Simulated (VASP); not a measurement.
# LuHg (Pm-3m) in VASP: notebook

Runs on LuHg. Level: LDA. Tasks: single point.

Everything below comes from runs of VASP 6.6.1. Logs are shortened: lines on timing, memory, paths and dates and some standing lists are left out, and cuts for length are marked.

**1. The crystal as given**

The structure is cubic, space group Pm-3m (No. 221). The conventional cell has a = 3.457 Å, b = 3.457 Å, c = 3.457 Å, α = 90.00°, β = 90.00°, γ = 90.00°. Around Lu (site symmetry m-3m) lie 8 Hg at 2.99 Å. Hg (site symmetry m-3m) is surrounded by 8 Lu at 2.99 Å.

**2. Single point, LDA**

Contents of INCAR:

```
PREC     = Accurate       # precision mode
ENCUT    = 520            # plane-wave cutoff, eV
EDIFF    = 1E-7           # SCF threshold, eV
ISMEAR   = -1             # smearing method
SIGMA    = 0.1            # smearing width, eV
LREAL    = False          # projectors in reciprocal space
LASPH    = True           # aspherical terms in the spheres
NELM     = 80             # most SCF steps
ALGO     = Normal         # electronic algorithm
ISIF     = 2              # what is computed and relaxed
LWAVE    = False          # write WAVECAR
LCHARG   = False          # write CHGCAR
GGA      = CA             # functional
NBANDS   = 26             # bands
```

Contents of KPOINTS:

```
Automatic mesh
0
Gamma
  8 8 8
```

Contents of POSCAR:

```
LuHg
1.0
    3.4565302849      0.0000000000      0.0000000000
    0.0000000000      3.4565302849      0.0000000000
    0.0000000000      0.0000000000      3.4565302849
Lu Hg
1 1
Direct
    0.5000000000      0.5000000000      0.5000000000
    0.0000000000      0.0000000000      0.0000000000
```

Potentials or basis: VASP PAW PBE potentials, release 64 (Lu, Hg).

Run with:

```console
$ cat potpaw_PBE.64/Lu/POTCAR potpaw_PBE.64/Hg/POTCAR > POTCAR
$ mpirun -np 1 vasp_std > vasp.out
```

OUTCAR:

```text
PREC = Accurate
   ENCUT = 520
   EDIFF = 1E-7
   ISMEAR = -1
   LREAL = False
   LASPH = True
   NELM = 80
   ISIF = 2
   GGA = CA

 ion  position               nearest neighbor table
   1  0.500  0.500  0.500-   2 2.99   2 2.99   2 2.99   2 2.99   2 2.99   2 2.99   2 2.99   2 2.99

   2  0.000  0.000  0.000-   1 2.99   1 2.99   1 2.99   1 2.99   1 2.99   1 2.99   1 2.99   1 2.99

  LATTYP: Found a simple cubic cell.
 ALAT       =     3.4565302849

  Lattice vectors:

 A1 = (   3.4565302849,   0.0000000000,   0.0000000000)
 A2 = (   0.0000000000,   3.4565302849,   0.0000000000)
 A3 = (   0.0000000000,   0.0000000000,   3.4565302849)

Analysis of symmetry for initial positions (statically):
=====================================================================
 Subroutine PRICEL returns:
 Original cell was already a primitive cell.

 Routine SETGRP: Setting up the symmetry group for a
 simple cubic supercell.

 Subroutine GETGRP returns: Found 48 space group operations
 (whereof 48 operations were pure point group operations)
 out of a pool of 48 trial point group operations.

The static configuration has the point symmetry O_h .

Analysis of symmetry for dynamics (positions and initial velocities):
=====================================================================
 Subroutine PRICEL returns:
 Original cell was already a primitive cell.

 Routine SETGRP: Setting up the symmetry group for a
 simple cubic supercell.

 Subroutine GETGRP returns: Found 48 space group operations
 (whereof 48 operations were pure point group operations)
 out of a pool of 48 trial point group operations.

The dynamic configuration has the point symmetry O_h .

 Subroutine INISYM returns: Found 48 space group operations
 (whereof 48 operations are pure point group operations),
 and found     1 'primitive' translations

----------------------------------------------------------------------------------------

                                     Primitive cell

  volume of cell :      41.2972

  direct lattice vectors                    reciprocal lattice vectors
     3.456530285  0.000000000  0.000000000     0.289307461  0.000000000  0.000000000
     0.000000000  3.456530285  0.000000000     0.000000000  0.289307461  0.000000000
     0.000000000  0.000000000  3.456530285     0.000000000  0.000000000  0.289307461

  length of vectors
     3.456530285  3.456530285  3.456530285     0.289307461  0.289307461  0.289307461

  position of ions in fractional coordinates (direct lattice)
     0.500000000  0.500000000  0.500000000
     0.000000000  0.000000000  0.000000000

  ion indices of the primitive-cell ions
   primitive index   ion index
                 1           1
                 2           2

----------------------------------------------------------------------------------------

 KPOINTS: Automatic mesh

Automatic generation of k-mesh.
 Grid dimensions read from file:
 generate k-points for:    8    8    8

 Generating k-lattice:

  Cartesian coordinates                     Fractional coordinates (reciprocal lattice)
     0.036163433  0.000000000  0.000000000     0.125000000  0.000000000  0.000000000
     0.000000000  0.036163433  0.000000000     0.000000000  0.125000000  0.000000000
     0.000000000  0.000000000  0.036163433     0.000000000  0.000000000  0.125000000

  Length of vectors
     0.036163433  0.036163433  0.036163433

  Shift w.r.t. Gamma in fractional coordinates (k-lattice)
     0.000000000  0.000000000  0.000000000

 Subroutine IBZKPT returns following result:
 ===========================================

 Found     35 irreducible k-points:

 Following reciprocal coordinates:
            Coordinates               Weight
  0.000000  0.000000  0.000000      1.000000
  0.125000  0.000000  0.000000      6.000000
  0.250000  0.000000  0.000000      6.000000
  0.375000  0.000000  0.000000      6.000000
  0.500000  0.000000  0.000000      3.000000
  0.125000  0.125000  0.000000     12.000000
[... 16 lines left out ...]
  0.375000  0.375000  0.125000     24.000000
  0.500000  0.375000  0.125000     24.000000
 [... further k-points ...]
   k-points           NKPTS =     35   k-points in BZ     NKDIM =     35   number of bands    NBANDS=     26
   number of dos      NEDOS =    301   number of ions     NIONS =      2
   total plane-waves  NPLWV =  21952
   dimension x,y,z NGX =    28 NGY =   28 NGZ =   28
   dimension x,y,z NGXF=    56 NGYF=   56 NGZF=   56
   ions per type =               1   1
   NGX,Y,Z   is equivalent  to a cutoff of  13.47, 13.47, 13.47 a.u.
   NGXF,Y,Z  is equivalent  to a cutoff of  26.93, 26.93, 26.93 a.u.
 SYSTEM =  unknown system
   PREC   = accura    normal or accurate (medium, high low for compatibility)
   ISTART =      0    job   : 0-new  1-cont  2-samecut
   ICHARG =      2    charge: 1-file 2-atom 10-const
   ISPIN  =      1    spin polarized calculation?
   LNONCOLLINEAR =      F non collinear calculations
[... 54 lines left out ...]

 val. band max:        4.1439502331   @ k =   0.3750   0.0000   0.0000
 cond. band min:       4.1680826780   @ k =   0.3750   0.2500   0.1250
 fundamental gap:      0.0241324449
 Fermi energy:         4.1603198603

 k-point     1 :       0.0000    0.0000    0.0000
  band No.  band energies     occupation
      1     -52.0500      2.00000
      2     -22.8396      2.00000
      3     -22.8396      2.00000
      4     -22.8396      2.00000
      5      -5.3978      2.00000
      6      -4.4236      2.00000
[... 18 lines left out ...]
     25       9.2793      0.00000
     26      13.0302      0.00000

 k-point     2 :       0.1250    0.0000    0.0000
  band No.  band energies     occupation
      1     -52.0483      2.00000
      2     -22.8869      2.00000
      3     -22.8367      2.00000
      4     -22.8367      2.00000
      5      -5.1226      2.00000
      6      -4.3920      2.00000
[... 18 lines left out ...]
     25      11.0026      0.00000
     26      14.2977      0.00000

 k-point     3 :       0.2500    0.0000    0.0000
  band No.  band energies     occupation
      1     -52.0444      2.00000
      2     -22.9990      2.00000
      3     -22.8299      2.00000
      4     -22.8299      2.00000
      5      -4.4506      2.00000
      6      -4.3143      2.00000
[... 18 lines left out ...]
     25      12.9608      0.00000
     26      15.5435      0.00000

 k-point     4 :       0.3750    0.0000    0.0000
  band No.  band energies     occupation
      1     -52.0405      2.00000
      2     -23.1084      2.00000
      3     -22.8230      2.00000
      4     -22.8230      2.00000
      5      -4.2343      2.00000
      6      -4.0316      2.00000
[... 18 lines left out ...]
     25      15.0592      0.00000
     26      15.1944      0.00000

 k-point     5 :       0.5000    0.0000    0.0000
  band No.  band energies     occupation
      1     -52.0388      2.00000
      2     -23.1530      2.00000
      3     -22.8202      2.00000
      4     -22.8202      2.00000
      5      -4.2004      2.00000
      6      -3.9126      2.00000
[... 18 lines left out ...]
     25      14.9634      0.00000
     26      16.3481      0.00000

 k-point     6 :       0.1250    0.1250    0.0000
  band No.  band energies     occupation
      1     -52.0467      2.00000
      2     -22.8882      2.00000
      3     -22.8781      2.00000
      4     -22.8336      2.00000
      5      -4.8727      2.00000
      6      -4.3186      2.00000
[... 427 lines left out ...]
 k-point    21 :       0.3750    0.2500    0.1250
  band No.  band energies     occupation
      1     -52.0338      2.00000
      2     -23.0772      2.00000
      3     -22.9611      2.00000
      4     -22.8500      2.00000
      5      -4.1502      2.00000
      6      -4.0277      2.00000
[... 18 lines left out ...]
     25      13.5335      0.00000
     26      14.4706      0.00000

 k-point    22 :       0.5000    0.2500    0.1250
  band No.  band energies     occupation
      1     -52.0322      2.00000
      2     -23.1186      2.00000
      3     -22.9559      2.00000
      4     -22.8459      2.00000
      5      -4.1812      2.00000
      6      -4.0319      2.00000
[... 18 lines left out ...]
     25      12.5863      0.00000
     26      14.6432      0.00000

 k-point    23 :       0.3750    0.3750    0.1250
  band No.  band energies     occupation
      1     -52.0301      2.00000
      2     -23.0638      2.00000
      3     -23.0559      2.00000
      4     -22.8393      2.00000
      5      -4.3055      2.00000
      6      -4.0644      2.00000
[... 18 lines left out ...]
     25      12.0397      0.00000
     26      14.6421      0.00000

 k-point    24 :       0.5000    0.3750    0.1250
  band No.  band energies     occupation
      1     -52.0286      2.00000
      2     -23.1001      2.00000
      3     -23.0528      2.00000
      4     -22.8348      2.00000
      5      -4.3685      2.00000
      6      -4.0827      2.00000
[... 18 lines left out ...]
     25      11.6274      0.00000
     26      14.6249      0.00000

 [... further k-points ...]

------------------------ aborting loop because EDIFF is reached ----------------------------------------

  FORCE on cell =-STRESS in cart. coord.  units (eV):
  Direction    XX          YY          ZZ          XY          YZ          ZX
  --------------------------------------------------------------------------------------
  -------------------------------------------------------------------------------------
  Total        2.2972509      2.2972509      2.2972509     -0.0000000      0.0000000     -0.0000000
  in kB       89.1246651     89.1246651     89.1246651     -0.0000000      0.0000000     -0.0000000
  external PRESSURE =      89.1246651 kB  Pullay stress =       0.0000000 kB

 VOLUME and BASIS-vectors are now :
 -----------------------------------------------------------------------------
  energy-cutoff  :      520.00
  volume of cell :       41.30
      direct lattice vectors                 reciprocal lattice vectors
     3.456530285  0.000000000  0.000000000     0.289307461  0.000000000  0.000000000
     0.000000000  3.456530285  0.000000000     0.000000000  0.289307461  0.000000000
     0.000000000  0.000000000  3.456530285     0.000000000  0.000000000  0.289307461

 POSITION                                       TOTAL-FORCE (eV/Angst)
 -----------------------------------------------------------------------------------
      1.72827      1.72827      1.72827         0.000000      0.000000      0.000000
      0.00000      0.00000      0.00000         0.000000      0.000000      0.000000
 -----------------------------------------------------------------------------------
    total drift:                                0.000000      0.000000      0.000000

  FREE ENERGIE OF THE ION-ELECTRON SYSTEM (eV)
  ---------------------------------------------------
  free  energy   TOTEN  =        -7.2482493376 eV

  energy  without entropy=       -7.1921048875  energy(sigma->0) =       -7.22017711
```

It took 17 s on 1 thread of AMD EPYC 9R45 (Zen 5), shared host; peak memory 0.15 GiB.

Results:

| Property | Result |
| --- | --- |
| Free energy | -7.2482 eV |
| Pressure | 8.9 GPa |
| Band gap on the k mesh | none (metal or under the smearing width) |

Levels at points of the mesh, in eV from the Fermi level:
```csv
k point,band 15,band 16,band 17,band 18,band 19,band 20,band 21,band 22,band 23,band 24
"(0.00, 0.00, 0.00)",-5.29,-5.29,-5.27,0.46,0.46,4.97,4.97,4.97,5.12,5.12
"(0.50, 0.00, 0.00)",-5.23,-5.20,-5.00,-4.88,-0.10,1.21,1.21,4.53,5.93,10.38
"(0.50, 0.50, 0.00)",-5.25,-5.25,-4.81,-0.80,-0.80,0.58,3.79,3.79,6.19,7.28
"(0.50, 0.50, 0.50)",-5.26,-5.26,-2.52,-2.52,-2.52,-1.31,6.32,6.32,6.32,6.38
```

Caveat: the PAW data sets were made with another functional, which shifts forces and pressure a little. The run has no spin-orbit coupling, so splittings on Hg, Lu are missing.

**3. Single point, LDA**

This run uses another cell than the first one, of 21.59 Å³/atom, 1.045 times its volume.

Contents of INCAR:

```
SYSTEM = LuHg
  PREC = Accurate
  ENCUT = 520
  EDIFF = 1E-7
  ISMEAR = -1
  SIGMA = 0.1
  LREAL = .FALSE.
  LASPH = .TRUE.
  NELM = 100
  ALGO = Normal
  ISIF = 2
  LWAVE = .FALSE.
  LCHARG = .FALSE.
  GGA = CA
  NBANDS = 26
```

Contents of KPOINTS:

```
regular mesh
0
G
  8 8 8
  0 0 0
```

Contents of POSCAR:

```
LuHg
1.0
    3.5081278962      0.0000000000      0.0000000000
    0.0000000000      3.5081278962      0.0000000000
    0.0000000000      0.0000000000      3.5081278962
Lu Hg
1 1
Direct
    0.5000000000      0.5000000000      0.5000000000
    0.0000000000      0.0000000000      0.0000000000
```

Potentials or basis: VASP PAW PBE potentials, release 64 (Lu, Hg).

Run with:

```console
$ cat potpaw_PBE.64/Lu/POTCAR potpaw_PBE.64/Hg/POTCAR > POTCAR
$ mpirun -np 1 vasp_std > vasp.out
```

It took 18 s on 1 thread of AMD EPYC 9R45 (Zen 5), shared host; peak memory 0.15 GiB.

It converged, with:

```yaml
Free_energy: -7.3217 eV
Pressure: 3.7 GPa
Band_gap_on_the_k_mesh: none (metal or under the smearing width)
```

Levels at points of the mesh, in eV from the Fermi level:
| k point | band 16 | band 17 | band 18 | band 19 | band 20 | band 21 | band 22 | band 23 |
| --- | --- | --- | --- | --- | --- | --- | --- | --- |
| (0.00, 0.00, 0.00) | -5.39 | -5.37 | 0.45 | 0.45 | 4.75 | 4.75 | 4.75 | 4.91 |
| (0.50, 0.00, 0.00) | -5.30 | -5.05 | -4.74 | -0.02 | 1.21 | 1.21 | 4.36 | 5.66 |
| (0.50, 0.50, 0.00) | -5.35 | -4.75 | -0.82 | -0.82 | 0.49 | 3.62 | 3.62 | 5.92 |
| (0.50, 0.50, 0.50) | -5.36 | -2.36 | -2.36 | -2.36 | -1.44 | 5.97 | 5.97 | 5.97 |

Caveat: the PAW data sets were made with another functional, which shifts forces and pressure a little. Spin-orbit coupling is left out, which matters for the levels of Hg, Lu.

**4. Single point, LDA**

This run uses another cell than the first one, of 22.53 Å³/atom, 1.091 times its volume.

Contents of INCAR:

```
  PREC = Accurate
  ENCUT = 520
  EDIFF = 1E-6
  ISMEAR = -1
  SIGMA = 0.1
  LREAL = F
  LASPH = T
  NELM = 60
  ALGO = Normal
  ISIF = 2
  LWAVE = F
  LCHARG = F
  GGA = CA
  NBANDS = 26
```

Contents of KPOINTS:

```
Automatic mesh
0
Gamma
  8 8 8
```

Contents of POSCAR:

```
LuHg
1.0
    3.5582507808      0.0000000000      0.0000000000
    0.0000000000      3.5582507808      0.0000000000
    0.0000000000      0.0000000000      3.5582507808
Lu Hg
1 1
Direct
    0.5000000000      0.5000000000      0.5000000000
    0.0000000000      0.0000000000      0.0000000000
```

Run with:

```console
$ cat potpaw_PBE.64/Lu/POTCAR potpaw_PBE.64/Hg/POTCAR > POTCAR
$ mpirun -np 1 vasp_std > vasp.out
```

Wall time 17 s (1 thread of AMD EPYC 9R45 (Zen 5), shared host); peak memory 0.15 GiB.

Results (log left out):

```
Free energy            : -7.3405 eV
Pressure               : -0.5 GPa
Band gap on the k mesh : none (metal or under the smearing width)
```

Levels at points of the mesh, in eV from the Fermi level:
```
           k point  band 17  band 18  band 19  band 20  band 21  band 22
(0.00, 0.00, 0.00)    -5.46     0.44     0.44     4.55     4.55     4.55
(0.50, 0.00, 0.00)    -5.08    -4.61     0.05     1.21     1.21     4.21
(0.50, 0.50, 0.00)    -4.68    -0.83    -0.83     0.41     3.46     3.46
(0.50, 0.50, 0.50)    -2.21    -2.21    -2.21    -1.55     5.66     5.66
```

Caveat: the PAW data sets were made with another functional, which shifts forces and pressure a little. The run has no spin-orbit coupling, so splittings on Hg, Lu are missing.

**5. Single point, LDA**

This run uses another cell than the first one, of 23.46 Å³/atom, 1.136 times its volume.

Contents of INCAR:

```
PREC     = Accurate       # precision mode
ENCUT    = 520            # plane-wave cutoff, eV
EDIFF    = 1E-6           # SCF threshold, eV
ISMEAR   = -1             # smearing method
SIGMA    = 0.1            # smearing width, eV
LREAL    = F              # projectors in reciprocal space
LASPH    = T              # aspherical terms in the spheres
NELM     = 60             # most SCF steps
ALGO     = Normal         # electronic algorithm
ISIF     = 2              # what is computed and relaxed
LWAVE    = F              # write WAVECAR
LCHARG   = T              # write CHGCAR
GGA      = CA             # functional
LELF     = T              # ELF
LVHAR    = T            
NBANDS   = 26             # bands
```

Contents of KPOINTS:

```
regular mesh
0
Gamma
  8 8 8
```

Contents of POSCAR:

```
LuHg
1.0
    3.6070000000      0.0000000000      0.0000000000
    0.0000000000      3.6070000000      0.0000000000
    0.0000000000      0.0000000000      3.6070000000
Lu Hg
1 1
Direct
    0.5000000000      0.5000000000      0.5000000000
    0.0000000000      0.0000000000      0.0000000000
```

Run with:

```console
$ cat potpaw_PBE.64/Lu/POTCAR potpaw_PBE.64/Hg/POTCAR > POTCAR
$ mpirun -np 1 vasp_std > vasp.out
```

It took 17 s on 1 thread of AMD EPYC 9R45 (Zen 5), shared host; peak memory 0.15 GiB.

The run converged. Its results:

- Free energy: -7.3161 eV
- Pressure: -3.7 GPa
- Band gap on the k mesh: none (metal or under the smearing width)

Levels at points of the mesh, in eV from the Fermi level:
```csv
k point,band 16,band 17,band 18,band 19,band 20,band 21,band 22,band 23
"(0.00, 0.00, 0.00)",-5.57,-5.55,0.43,0.43,4.36,4.36,4.36,4.55
"(0.50, 0.00, 0.00)",-5.50,-5.09,-4.49,0.11,1.21,1.21,4.06,5.17
"(0.50, 0.50, 0.00)",-5.54,-4.61,-0.83,-0.83,0.33,3.31,3.31,5.43
"(0.50, 0.50, 0.50)",-5.55,-2.08,-2.08,-2.08,-1.65,5.37,5.37,5.37
```

Caveat: the PAW data sets were made with another functional, which shifts forces and pressure a little.

**6. Summary**

```tsv
cell	gap on the mesh (eV)	pressure (GPa)
Pm-3m, 20.65 Å³/atom	none	8.9
Pm-3m, 21.59 Å³/atom	none	3.7
Pm-3m, 22.53 Å³/atom	none	-0.5
Pm-3m, 23.46 Å³/atom	none	-3.7
```

Alike in all rows: task single point; level LDA; potentials or basis VASP PAW PBE potentials, release 64 (Lu, Hg); no spin polarisation; k mesh 8 × 8 × 8; cutoff (eV) 520; smearing fermi-dirac 0.1 eV.

Every run on the cell as given and a fine mesh finds a metal.

Caveats: the PAW data sets were made with another functional, which shifts forces and pressure a little.

Absolute energies hang on the potentials; compare differences alone.
